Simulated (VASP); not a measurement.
# B3Ru2 (P6_3/mmc) in VASP: notebook

Aim: see how the results for B3Ru2 move with the level of theory and the settings. Levels: PBEsol, LDA. Tasks: single point.

Program: VASP 6.6.1. These are calculated values, not measurements. Logs are shortened: lines on timing, memory, paths and dates and some standing lists are left out, and cuts for length are marked.

## Step 1: The cell of the first run

The structure is hexagonal, space group P6_3/mmc (No. 194). The conventional cell has a = 2.905 Å, b = 2.905 Å, c = 12.812 Å, α = 90.00°, β = 90.00°, γ = 120.00°. Within 2.8 Å of Ru (site symmetry 3m) lie 7 B at 2.15 to 2.21 Å. B (site symmetry -6m2) has 6 Ru at 2.19 Å and 2 B at 2.85 Å within 2.9 Å. B (site symmetry 3m) has 3 B at 1.82 Å and 4 Ru at 2.15 to 2.21 Å within 2.4 Å.

## Step 2: Single point, PBEsol

INCAR reads:

```
  PREC = Accurate
  ENCUT = 520
  EDIFF = 1E-7
  ISMEAR = -1
  SIGMA = 0.05
  LREAL = False
  LASPH = True
  NELM = 80
  ALGO = Normal
  ISIF = 2
  LWAVE = False
  LCHARG = False
  GGA = PS
  NBANDS = 48
```

KPOINTS reads:

```
Automatic mesh
0
Gamma
  10 10 2
```

POSCAR reads:

```
B3Ru2
1.0
    2.9051000000      0.0000000000      0.0000000000
   -1.4525500000      2.5158904005      0.0000000000
    0.0000000000      0.0000000000     12.8125000000
Ru B
4 6
Direct
    0.6666666667      0.3333333333      0.8601500000
    0.3333333333      0.6666666667      0.3601500000
    0.6666666667      0.3333333333      0.6398500000
    0.3333333333      0.6666666667      0.1398500000
    0.6666666667      0.3333333333      0.2500000000
    0.3333333333      0.6666666667      0.7500000000
    0.6666666667      0.3333333333      0.0278000000
    0.3333333333      0.6666666667      0.5278000000
    0.6666666667      0.3333333333      0.4722000000
    0.3333333333      0.6666666667      0.9722000000
```

Potentials or basis: VASP PAW PBE potentials, release 64 (Ru_pv, B).

Started as:

```sh
cat potpaw_PBE.64/Ru_pv/POTCAR potpaw_PBE.64/B/POTCAR > POTCAR
mpirun -np 1 vasp_std > vasp.out
```

OUTCAR:

```text
PREC = Accurate
   ENCUT = 520
   EDIFF = 1E-7
   ISMEAR = -1
   LREAL = False
   LASPH = True
   NELM = 80
   ISIF = 2
   GGA = PS

 ion  position               nearest neighbor table
   1  0.667  0.333  0.860-   7 2.15   6 2.19   6 2.19   6 2.19  10 2.21  10 2.21  10 2.21   3 2.82

   2  0.333  0.667  0.360-   8 2.15   5 2.19   5 2.19   5 2.19   9 2.21   9 2.21   9 2.21   4 2.82

   3  0.667  0.333  0.640-   9 2.15   6 2.19   6 2.19   6 2.19   8 2.21   8 2.21   8 2.21   1 2.82

   4  0.333  0.667  0.140-  10 2.15   5 2.19   5 2.19   5 2.19   7 2.21   7 2.21   7 2.21   2 2.82

   5  0.667  0.333  0.250-   2 2.19   4 2.19   2 2.19   4 2.19   2 2.19   4 2.19
   6  0.333  0.667  0.750-   1 2.19   3 2.19   1 2.19   3 2.19   1 2.19   3 2.19
   7  0.667  0.333  0.028-  10 1.82  10 1.82  10 1.82   1 2.15   4 2.21   4 2.21   4 2.21
   8  0.333  0.667  0.528-   9 1.82   9 1.82   9 1.82   2 2.15   3 2.21   3 2.21   3 2.21
   9  0.667  0.333  0.472-   8 1.82   8 1.82   8 1.82   3 2.15   2 2.21   2 2.21   2 2.21
  10  0.333  0.667  0.972-   7 1.82   7 1.82   7 1.82   4 2.15   1 2.21   1 2.21   1 2.21

  LATTYP: Found a hexagonal cell.
 ALAT       =     2.9051000000
 C/A-ratio  =     4.4103473202

  Lattice vectors:

 A1 = (   2.9051000000,   0.0000000000,   0.0000000000)
 A2 = (  -1.4525500000,   2.5158904005,   0.0000000000)
 A3 = (   0.0000000000,   0.0000000000,  12.8125000000)

Analysis of symmetry for initial positions (statically):
=====================================================================
 Subroutine PRICEL returns:
 Original cell was already a primitive cell.

 Routine SETGRP: Setting up the symmetry group for a
 hexagonal supercell.

 Subroutine GETGRP returns: Found 24 space group operations
 (whereof 12 operations were pure point group operations)
 out of a pool of 24 trial point group operations.

The static configuration has the point symmetry D_3d.
 The point group associated with its full space group is D_6h.

Analysis of symmetry for dynamics (positions and initial velocities):
=====================================================================
 Subroutine PRICEL returns:
 Original cell was already a primitive cell.

 Routine SETGRP: Setting up the symmetry group for a
 hexagonal supercell.

 Subroutine GETGRP returns: Found 24 space group operations
 (whereof 12 operations were pure point group operations)
 out of a pool of 24 trial point group operations.

The dynamic configuration has the point symmetry D_3d.
 The point group associated with its full space group is D_6h.

 Subroutine INISYM returns: Found 24 space group operations
 (whereof 12 operations are pure point group operations),
 and found     1 'primitive' translations

----------------------------------------------------------------------------------------

                                     Primitive cell

  volume of cell :      93.6455

  direct lattice vectors                    reciprocal lattice vectors
     2.905100000  0.000000000  0.000000000     0.344222230  0.198736797  0.000000000
    -1.452550000  2.515890401  0.000000000     0.000000000  0.397473594  0.000000000
     0.000000000  0.000000000 12.812500000     0.000000000  0.000000000  0.078048780

  length of vectors
     2.905100000  2.905100000 12.812500000     0.397473594  0.397473594  0.078048780

  position of ions in fractional coordinates (direct lattice)
     0.666666667  0.333333333  0.860150000
     0.333333333  0.666666667  0.360150000
     0.666666667  0.333333333  0.639850000
     0.333333333  0.666666667  0.139850000
     0.666666667  0.333333333  0.250000000
     0.333333333  0.666666667  0.750000000
     0.666666667  0.333333333  0.027800000
     0.333333333  0.666666667  0.527800000
     0.666666667  0.333333333  0.472200000
     0.333333333  0.666666667  0.972200000

  ion indices of the primitive-cell ions
   primitive index   ion index
                 1           1
                 2           2
                 3           3
                 4           4
                 5           5
                 6           6
                 7           7
                 8           8
                 9           9
                10          10

----------------------------------------------------------------------------------------

 KPOINTS: Automatic mesh

Automatic generation of k-mesh.
 Grid dimensions read from file:
 generate k-points for:   10   10    2

 Generating k-lattice:

  Cartesian coordinates                     Fractional coordinates (reciprocal lattice)
     0.034422223  0.019873680  0.000000000     0.100000000 -0.000000000  0.000000000
     0.000000000  0.039747359  0.000000000     0.000000000  0.100000000  0.000000000
     0.000000000  0.000000000  0.039024390     0.000000000  0.000000000  0.500000000

  Length of vectors
     0.039747359  0.039747359  0.039024390

  Shift w.r.t. Gamma in fractional coordinates (k-lattice)
     0.000000000  0.000000000  0.000000000

 Subroutine IBZKPT returns following result:
 ===========================================

 Found     28 irreducible k-points:

 Following reciprocal coordinates:
            Coordinates               Weight
  0.000000  0.000000  0.000000      1.000000
  0.100000 -0.000000  0.000000      6.000000
  0.200000 -0.000000  0.000000      6.000000
  0.300000 -0.000000  0.000000      6.000000
  0.400000  0.000000  0.000000      6.000000
  0.500000 -0.000000  0.000000      3.000000
[... 16 lines left out ...]
  0.300000  0.100000  0.500000     12.000000
  0.400000  0.100000  0.500000     12.000000
 [... further k-points ...]
   k-points           NKPTS =     28   k-points in BZ     NKDIM =     28   number of bands    NBANDS=     48
   number of dos      NEDOS =    301   number of ions     NIONS =     10
   total plane-waves  NPLWV =  55296
   dimension x,y,z NGX =    24 NGY =   24 NGZ =   96
   dimension x,y,z NGXF=    48 NGYF=   48 NGZF=  192
   ions per type =               4   6
   NGX,Y,Z   is equivalent  to a cutoff of  13.73, 13.73, 12.46 a.u.
   NGXF,Y,Z  is equivalent  to a cutoff of  27.47, 27.47, 24.91 a.u.
 SYSTEM =  unknown system
   PREC   = accura    normal or accurate (medium, high low for compatibility)
   ISTART =      0    job   : 0-new  1-cont  2-samecut
   ICHARG =      2    charge: 1-file 2-atom 10-const
   ISPIN  =      1    spin polarized calculation?
   LNONCOLLINEAR =      F non collinear calculations
   LSORBIT =      F    spin-orbit coupling
   LASPH  =      T    aspherical Exc in radial PAW
   ENCUT  =  520.0 eV  38.22 Ry    6.18 a.u.   5.40  5.40 23.82*2*pi/ulx,y,z
   NELM   =     80;   NELMIN=  2; NELMDL= -5     # of ELM steps
   EDIFF  = 0.1E-06   stopping-criterion for ELM
   LREAL  =      F    real-space projection
   EDIFFG = 0.1E-05   stopping-criterion for IOM
   NSW    =      0    number of steps for IOM
   IBRION =     -1    ionic relax: 0-MD 1-quasi-New 2-CG
   NFREE  =      0    steps in history (QN), initial steepest desc. (CG)
   ISIF   =      2    stress and relaxation
   ISYM   =      2    0-nonsym 1-usesym 2-fastsym
   POTIM  = 0.5000    time-step for ionic-motion
   TEBEG  =    0.0;   TEEND  =   0.0 temperature during run
   PSTRESS=    0.0 pullay stress
   NELECT =      74.0000    total number of electrons
   NUPDOWN=      -1.0000    fix difference up-down
   EMIN   =  10.00;   EMAX   =-10.00  energy-range for DOS
   EFERMI =   0.00;   METHOD = LEGACY
   ISMEAR =    -1;   SIGMA  =   0.05  broadening in eV -4-tet -1-fermi 0-gaus
   EFERMI_NEDOS =   21; number of points for ismear=-14 and -15
   IALGO  =     38    algorithm
   IMIX   =      4    mixing-type and parameters
     AMIX     =   0.40;   BMIX     =  1.00
     AMIX_MAG =   1.60;   BMIX_MAG =  1.00
  volume/ion in A,a.u.               =       9.36        63.20
  Fermi-wavevector in a.u.,A,eV,Ry     =   1.513526  2.860149 31.167689  2.290761
  Thomas-Fermi vector in A             =   2.623305
   LORBIT       =      0    0 simple, 1 ext, 2 COOP (PROOUT), +10 PAW based schemes
   GGA     = PS    functional components
   LHFCALC =     F    Hartree Fock is set to
   AEXX    =    0.0000 exact exchange contribution
   IVDW    =     0    specifies the selected vdW correction
   LEPSILON=     F    determine dielectric tensor
   LRPA    =     F    only Hartree local field effects (RPA)
 non-spin polarized calculation
  energy-cutoff  :      520.00
  volume of cell :       93.65
 maximum number of plane-waves:      2580
 NGX is ok and might be reduce to    24
   NGX = 11   NGY = 11   NGZ = 47

 number of electron      73.9999997 magnetization

 Free energy of the ion-electron system (eV)
  ---------------------------------------------------
  ext. energy  EPLUGINS =         0.00000000
  ---------------------------------------------------
  free energy    TOTEN  =       -86.51978426 eV

  energy without entropy =      -86.50689193  energy(sigma->0) =      -86.51333809

 E-fermi :  10.8371     XC(G=0): -13.4439

 val. band max:       10.8237412541   @ k =   0.2000   0.2000   0.0000
 cond. band min:      10.8906425832   @ k =   0.5000  -0.0000   0.0000
 fundamental gap:      0.0669013291
 Fermi energy:        10.8370739806

 k-point     1 :       0.0000    0.0000    0.0000
  band No.  band energies     occupation
      1     -32.9184      2.00000
      2     -32.9056      2.00000
      3     -32.7283      2.00000
      4     -32.7151      2.00000
      5     -32.2382      2.00000
      6     -32.2382      2.00000
[... 40 lines left out ...]
     47      16.3112      0.00000
     48      16.3112      0.00000

 k-point     2 :       0.1000   -0.0000    0.0000
  band No.  band energies     occupation
      1     -32.9118      2.00000
      2     -32.8997      2.00000
      3     -32.7226      2.00000
      4     -32.7100      2.00000
      5     -32.2770      2.00000
      6     -32.2761      2.00000
[... 40 lines left out ...]
     47      16.2031      0.00000
     48      16.5772      0.00000

 k-point     3 :       0.2000   -0.0000    0.0000
  band No.  band energies     occupation
      1     -32.8947      2.00000
      2     -32.8842      2.00000
      3     -32.7075      2.00000
      4     -32.6966      2.00000
      5     -32.3778      2.00000
      6     -32.3769      2.00000
[... 40 lines left out ...]
     47      16.7067      0.00000
     48      16.7796      0.00000

 k-point     4 :       0.3000   -0.0000    0.0000
  band No.  band energies     occupation
      1     -32.8731      2.00000
      2     -32.8652      2.00000
      3     -32.6887      2.00000
      4     -32.6803      2.00000
      5     -32.5007      2.00000
      6     -32.4996      2.00000
[... 958 lines left out ...]
     47      16.5100      0.00000
     48      16.5100      0.00000

 k-point    23 :       0.3000    0.1000    0.5000
  band No.  band energies     occupation
      1     -32.8578      2.00000
      2     -32.8578      2.00000
      3     -32.6745      2.00000
      4     -32.6745      2.00000
      5     -32.5516      2.00000
      6     -32.5516      2.00000
[... 40 lines left out ...]
     47      16.2867      0.00000
     48      16.2867      0.00000

 k-point    24 :       0.4000    0.1000    0.5000
  band No.  band energies     occupation
      1     -32.8464      2.00000
      2     -32.8464      2.00000
      3     -32.6647      2.00000
      4     -32.6647      2.00000
      5     -32.6146      2.00000
      6     -32.6146      2.00000
[... 40 lines left out ...]
     47      16.2885      0.00000
     48      16.2885      0.00000

 [... further k-points ...]
[... 5 lines left out ...]
  --------------------------------------------------------------------------------------
  -------------------------------------------------------------------------------------
  Total       -2.4445619     -2.4445619     -2.4055215     -0.0000000      0.0000000     -0.0000000
  in kB      -41.8239389    -41.8239389    -41.1559983     -0.0000000      0.0000000     -0.0000000
  external PRESSURE =     -41.6012921 kB  Pullay stress =       0.0000000 kB

 VOLUME and BASIS-vectors are now :
 -----------------------------------------------------------------------------
  energy-cutoff  :      520.00
  volume of cell :       93.65
      direct lattice vectors                 reciprocal lattice vectors
     2.905100000  0.000000000  0.000000000     0.344222230  0.198736797  0.000000000
    -1.452550000  2.515890401  0.000000000     0.000000000  0.397473594  0.000000000
     0.000000000  0.000000000 12.812500000     0.000000000  0.000000000  0.078048780

 POSITION                                       TOTAL-FORCE (eV/Angst)
 -----------------------------------------------------------------------------------
      1.45255      0.83863     11.02067         0.000000     -0.000000     -0.033665
     -0.00000      1.67726      4.61442        -0.000000      0.000000     -0.033665
      1.45255      0.83863      8.19808        -0.000000     -0.000000      0.033665
     -0.00000      1.67726      1.79183        -0.000000      0.000000      0.033665
      1.45255      0.83863      3.20312        -0.000000      0.000000     -0.000000
     -0.00000      1.67726      9.60938         0.000000     -0.000000     -0.000000
      1.45255      0.83863      0.35619         0.000000      0.000000      0.802935
     -0.00000      1.67726      6.76244         0.000000      0.000000      0.802935
      1.45255      0.83863      6.05006         0.000000     -0.000000     -0.802935
     -0.00000      1.67726     12.45631         0.000000     -0.000000     -0.802935
 -----------------------------------------------------------------------------------
    total drift:                                0.000000     -0.000000      0.000000

  FREE ENERGIE OF THE ION-ELECTRON SYSTEM (eV)
  ---------------------------------------------------
  free  energy   TOTEN  =       -86.5197842609 eV

  energy  without entropy=      -86.5068919252  energy(sigma->0) =      -86.51333809
```

It took 3.7 min on 1 thread of AMD EPYC 7R43 (Zen 3), shared host; peak memory 0.22 GiB.

Results:

```yaml
Free_energy: -86.5198 eV
Pressure: -4.2 GPa
Largest_force: 0.803 eV/Å
Band_gap_on_the_k_mesh: zero (band 37 reaches 11.63 eV, above the bottom of band 38 at 9.20 eV)
```

Forces in eV/Å, atoms in the order of the input:
```
Ru   0.000  0.000 -0.034
Ru   0.000  0.000 -0.034
Ru   0.000  0.000  0.034
Ru   0.000  0.000  0.034
B    0.000  0.000  0.000
B    0.000  0.000  0.000
B    0.000  0.000  0.803
B    0.000  0.000  0.803
B    0.000  0.000 -0.803
B    0.000  0.000 -0.803
```

Levels at points of the mesh, in eV from the Fermi level:
```csv
k point,band 36,band 37,band 38,band 39,band 40,band 41
"(0.00, 0.00, 0.00)",-2.02,-1.18,-1.18,1.07,1.30,2.52
"(0.50, 0.00, 0.00)",0.05,0.21,0.25,0.54,1.06,1.54
"(0.00, 0.00, 0.50)",-1.52,-1.52,-1.52,1.18,1.18,2.81
"(0.50, 0.00, 0.50)",-0.20,0.23,0.23,0.95,0.95,1.24
```

Caveat: the PAW data sets were made with another functional, which shifts forces and pressure a little.

## Step 3: Single point, LDA

INCAR reads:

```
SYSTEM = B3Ru2
PREC = Accurate ; ENCUT = 520
EDIFF = 1E-7 ; ISMEAR = -1
SIGMA = 0.05 ; LREAL = .False.
LASPH = .True. ; NELM = 60
ALGO = Normal ; ISIF = 2
LWAVE = .False. ; LCHARG = .False.
GGA = CA ; NBANDS = 48
```

KPOINTS reads:

```
regular mesh
0
Gamma
  10 10 2
  0 0 0
```

POSCAR is that of step 2.

Potentials or basis: VASP PAW LDA potentials, release 64 (Ru_pv, B).

Started as:

```sh
cat potpaw_LDA.64/Ru_pv/POTCAR potpaw_LDA.64/B/POTCAR > POTCAR
mpirun -np 1 vasp_std > vasp.out
```

Wall time 3.6 min (1 thread of AMD EPYC 7R43 (Zen 3), shared host); peak memory 0.2 GiB.

Results (log left out):

```
Free energy            : -91.0091 eV
Pressure               : -9.4 GPa
Largest force          : 0.747 eV/Å
Band gap on the k mesh : zero (band 37 reaches 11.68 eV, above the bottom of band 38 at 9.27 eV)
```

Forces in eV/Å, atoms in the order of the input:
```
Ru   0.000  0.000 -0.010
Ru   0.000  0.000 -0.010
Ru   0.000  0.000  0.010
Ru   0.000  0.000  0.010
B    0.000  0.000  0.000
B    0.000  0.000  0.000
B    0.000  0.000  0.747
B    0.000  0.000  0.747
B    0.000  0.000 -0.747
B    0.000  0.000 -0.747
```

Stress tensor (GPa, compression positive):
```
 -8.95   0.00   0.00
  0.00  -8.95   0.00
  0.00   0.00 -10.25
```

Levels at points of the mesh, in eV from the Fermi level:
| k point | band 36 | band 37 | band 38 | band 39 | band 40 | band 41 |
| --- | --- | --- | --- | --- | --- | --- |
| (0.00, 0.00, 0.00) | -2.02 | -1.18 | -1.18 | 1.05 | 1.28 | 2.47 |
| (0.50, 0.00, 0.00) | 0.05 | 0.21 | 0.25 | 0.53 | 1.05 | 1.53 |
| (0.00, 0.00, 0.50) | -1.52 | -1.52 | -1.52 | 1.16 | 1.16 | 2.76 |
| (0.50, 0.00, 0.50) | -0.21 | 0.23 | 0.23 | 0.93 | 0.93 | 1.23 |
